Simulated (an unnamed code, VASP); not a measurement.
# As in two plane-wave programs, part 2 of 2

Wanted: the spread between two codes on one cell, functional and k mesh. The cell is taken from a series of runs on this material, whose earlier steps may have relaxed, scaled, displaced or heated it; both programs get it as it stands.

VASP 6.6.1 and the unnamed code.

So far. Step 5 (VASP: single point, PBEsol, pair 2): The run ends at a pressure of 14.60 GPa, with forces up to 3.5 eV/Å. Step 6 (unnamed code: single point, PBEsol, pair 2): The run ends at a pressure of 13.73 GPa, with forces up to 3.4 eV/Å.

**8. VASP: single point, PBEsol, pair 3**

Level of this step: PBEsol; plane waves and PAW (As) (VASP).

A single point takes one fixed geometry, so differences don't come from the geometry; what else differs is listed under the comparison. This pair takes another cell of the material, with 4 atoms against 2 for the pair before.

File INCAR:

```
SYSTEM = As
PREC = Accurate
ENCUT = 500
EDIFF = 1E-06
NELM = 120
ISMEAR = 1
SIGMA = 0.15
LREAL = .FALSE.
ALGO = Normal
GGA = PS
NBANDS = 16
LORBIT = 11
LWAVE = .FALSE.
LCHARG = .FALSE.
ISIF = 2
LASPH = .TRUE.
GGA_COMPAT = .FALSE.
KPAR = 2
```

File POSCAR:

```
As
1.0
    0.0000000000     -2.6885784294     -2.6885784294
    0.0000000000     -2.6885784294      2.6885784294
   -5.3771568589     -2.6885784294      0.0000000000
As
4
Direct
    0.3960403170      0.8750000000      0.2500000000
    0.8539596830      0.3750000000      0.2500000000
    0.1250000000      0.6460403170      0.7500000000
    0.6250000000      0.1039596830      0.7500000000
```

File KPOINTS:

```
Automatic mesh
0
Gamma
10 10 10
0 0 0
```

PAW data sets: As (PBE family, release 64).

On the command line:

```sh
$ mpirun -np 2 vasp_std
```

Numbers of over 12 decimals in the logs are rounded to 6 here.

Output:

```text
[banner, memory and clock lines left out]
running    2 mpi-ranks, on    1 nodes
[...]
[... a notice as in an earlier step ...]

 LDA part: xc-table for (Slater+PW92), standard interpolation
 POSCAR, INCAR and KPOINTS ok, starting setup
[...]
entering main loop
       N       E                     dE             d eps       ncg     rms          rms(c)
DAV:   1     0.697496754079E+02    0.69750E+02   -0.80525E+03  3264   0.103E+03
DAV:   2    -0.159737247309E+02   -0.85723E+02   -0.83056E+02  4664   0.160E+02
DAV:   3    -0.201305706912E+02   -0.41568E+01   -0.41292E+01  4064   0.378E+01
DAV:   4    -0.201578221309E+02   -0.27251E-01   -0.27233E-01  4072   0.334E+00
[...]
DAV:   8    -0.201345523305E+02   -0.86667E-04   -0.11172E-04  4320   0.712E-02    0.161E-02
DAV:   9    -0.201345579050E+02   -0.55746E-05   -0.52544E-06  4024   0.169E-02    0.303E-03
DAV:  10    -0.201345579169E+02   -0.11861E-07   -0.55339E-07  2728   0.456E-03
   1 F= -.20134558E+02 E0= -.20134153E+02  d E =-.121509E-02
```

OUTCAR, selected parts (step 8):

```text
  Total        0.6607009      0.8890968      0.8890968      0.0000000      0.0000000      0.0000000
  in kB       13.6171853     18.3244735     18.3244735      0.0000000      0.0000000      0.0000000
  external PRESSURE =      16.7553774 kB  Pullay stress =       0.0000000 kB

 POSITION                                       TOTAL-FORCE (eV/Angst)
 -----------------------------------------------------------------------------------
     -1.34429     -4.08944      1.28772        -0.000000      0.067073      0.067073
     -1.34429     -3.97630     -1.28772         0.000000     -0.067073     -0.067073
     -4.03287     -4.08944      1.40086        -0.000000      0.067073     -0.067073
     -4.03287     -3.97630     -1.40086         0.000000     -0.067073      0.067073
 -----------------------------------------------------------------------------------
    total drift:                                0.000000      0.000000     -0.000000

  FREE ENERGIE OF THE ION-ELECTRON SYSTEM (eV)
  ---------------------------------------------------
  free  energy   TOTEN  =       -20.1345579169 eV

  energy  without entropy=      -20.1333428269  energy(sigma->0) =      -20.13415289

[... 3 further parts left out ...]
[key lines of the parts left out:]
E-fermi :   6.0453
```

The run ends at a pressure of 1.68 GPa, with forces up to 0.095 eV/Å.

**9. The unnamed code: single point, PBEsol, pair 3**

The same cell, functional, mesh and smearing now go to the unnamed code, which takes its cutoff from its data sets.

The cell is taken from a series of runs on this material, whose earlier steps may have relaxed, scaled, displaced or heated it; both programs get it as it stands.

File input.yaml:

```yaml
crystal:
  lattice:
    - [0.0, -2.6885784294, -2.6885784294]
    - [0.0, -2.6885784294, 2.6885784294]
    - [-5.3771568589, -2.6885784294, 0.0]
  atoms:
    - { symbol: As, position: [0.396040317, 0.875, 0.25] }
    - { symbol: As, position: [0.853959683, 0.375, 0.25] }
    - { symbol: As, position: [0.125, 0.646040317, 0.75] }
    - { symbol: As, position: [0.625, 0.103959683, 0.75] }
kpoints:
  mp_grid: { grid: [10, 10, 10] }
hamiltonian:
  xc: pbesol
scf:
  occupations: { method: methfessel_paxton, width: 0.15 }
output:
  forces: true
  stress: true
  eigenvalues: true
```

On the command line:

```sh
$ dft run input.yaml --threads 4 --pin off --max-ram 7168MiB --backend cpu --events-out ev --progress --plain --runs-dir out
```

Output:

```text
[...]
Crystal: 4 atoms, lattice volume = 77.737 Å³
Basis set: ecut = 420 eV, 1517 PW (Γ), exchange–correlation on 54×54×90 points (8 copies of the dense FFT grid, shifted against one another)
Bands: 36, of which v1, the nominal top of the filled ones, is band 30 counted from 1 (29 counted from 0)
Symmetry: 8 space group operations
[...]
k-points: 102 of 1000 (time reversal used)
[...]
k-point 0: bands = [... 26 lower, 8.4289, 8.5654, 8.6043, 14.9204, 14.9204, 14.9934, 14.9934, 15.9597, ... 2 higher]
  k-point 1: bands = [... 26 lower, 8.1609, 8.8864, 8.9109, 13.6400, 14.5826, 15.2877, 15.2895, 16.3855, ... 2 higher]
  k-point 2: bands = [... 26 lower, 7.8861, 9.2760, 9.3029, 12.3852, 13.9021, 14.3012, 15.6513, 16.4661, ... 2 higher]
  k-point 101: bands = [... 26 lower, 6.6788, 7.0798, 8.5938, 9.6283, 14.6303, 15.5420, 15.6843, 16.8453, ... 2 higher]
[key lines of the parts left out:]
SCF converged after 6 iterations
Free energy (F): -19251.786077 eV
Fermi energy:    11.894455 eV
P = ⅓ Tr σ = 1.3050 GPa (13.050 kbar)
```

Wall time 5.1 s (4 threads of Arm Neoverse V1, shared host); peak memory 0.47 GiB.

The run ends at a pressure of 1.31 GPa, with forces up to 0.066 eV/Å.

**10. Differences**

What differs besides the data sets and the points named for the pairs above, as far as they apply: the data sets hold 60 valence electrons in the unnamed code (on its default PAW (the set named soft_2) files) and 20 in VASP. Total energies have different zeros and are not compared.

The two programs side by side:

| quantity | unnamed code | VASP | difference |
| --- | --- | --- | --- |
| pressure (GPa) | 1.31 | 1.68 | -0.37 |

Forces (eV/Å; atoms numbered as in POSCAR):

| atom | unnamed code x, y, z | VASP x, y, z |
| --- | --- | --- |
| As1 | 0.000, 0.047, 0.047 | 0.000, 0.067, 0.067 |
| As2 | 0.000, -0.047, -0.047 | 0.000, -0.067, -0.067 |
| As3 | 0.000, 0.047, -0.047 | 0.000, 0.067, -0.067 |
| As4 | 0.000, -0.047, 0.047 | 0.000, -0.067, 0.067 |

The forces differ by 17 meV/Å r.m.s., which is 30.7 % of the r.m.s. force of 0.055 eV/Å (both taken over all components).

**11. What came out**

```json
{"r.m.s. force difference (single point, PBEsol, pair 1)": "0.19 % of the r.m.s. force", "r.m.s. force difference (single point, PBEsol, pair 2)": "3.4 % of the r.m.s. force", "difference in pressure (single point, PBEsol, pair 2)": "-0.87 GPa", "r.m.s. force difference (single point, PBEsol, pair 3)": "17 meV/Å"}
```

In words: The r.m.s. force difference is 17 meV/Å (single point, PBEsol, pair 3), beyond the 12 meV/Å picked in this series as the mark of a large difference. The data sets hold unlike numbers of valence electrons (30 in the unnamed code and 10 in VASP and 60 in the unnamed code and 20 in VASP), so part of the differences may come from the potentials. VASP's data sets differ among the pairs, so a change from pair to pair isn't the functional's or the coupling's alone. What causes the difference of the single point, PBEsol, pair 2 pair stays open here. What causes the difference of the single point, PBEsol, pair 3 pair stays open here. 5 further pairs of this series are not shown here. Such differences can come from data sets, numerical settings and the points named under the comparisons, not from the functional's error against experiment.

[Lines on the potential files, build, host, timing and source positions are cut from VASP's logs without a mark.]

[Logs are printed without paths, hosts, clocks, repeated set-up lines and the standing remarks that a program may print on its own settings, such as how far it seeks lower states.]

[Hosts, paths, dates, database ids (printed as entryN), source tags and the programs' standing remarks are cut or masked in the printed files.]

[VASP runs that did not converge can be left out without a line of their own.]
